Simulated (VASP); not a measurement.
Here is the system:

```
CELL_PARAMETERS angstrom
      0.00000     3.34274     3.34274
      3.34274     0.00000     3.34274
      3.34274     3.34274     0.00000
ATOMIC_POSITIONS crystal
  Ba 0.00000 0.00000 0.00000
  Se 0.50000 0.50000 0.50000
```

The numbers are results of PBE GGA, VASP's PBE PAW potentials (set 64) (plane waves; VASP), not measurements. Numerical set-up: 520 eV cut-off, Gaussian smearing of 0.050 eV, potentials Ba_sv Se.

Unless said otherwise, spin-orbit coupling is left out, though it shifts the bands of the heavy elements here.

Question: Give the energies of bands 6 to 11 at the high-symmetry points, in eV from the valence-band maximum.

Answer: 
| band | Γ | X | U | L | W |
|---|---|---|---|---|---|
| 6 | 0.00 | -0.79 | -1.05 | -1.99 | -1.13 |
| 7 | 0.00 | -0.24 | -0.76 | -1.04 | -0.68 |
| 8 | 0.00 | -0.24 | -0.65 | -1.04 | -0.68 |
| 9 | 2.88 | 1.96 | 3.04 | 4.96 | 3.98 |
| 10 | 3.52 | 5.18 | 5.51 | 5.19 | 3.98 |
| 11 | 3.52 | 5.32 | 5.79 | 5.64 | 5.54 |

The gap is indirect, 1.96 eV, from the valence maximum at Γ to the conduction minimum at X.

Measured: gap 3.42 eV at 2 K (computed value off by -1.46 eV), as given by V. V. Sobolev et al., Journal of Applied Spectroscopy (2017), doi:10.1007/s10812-017-0427-1.

The compound is BaSe in the rock salt structure. It was relaxed first.
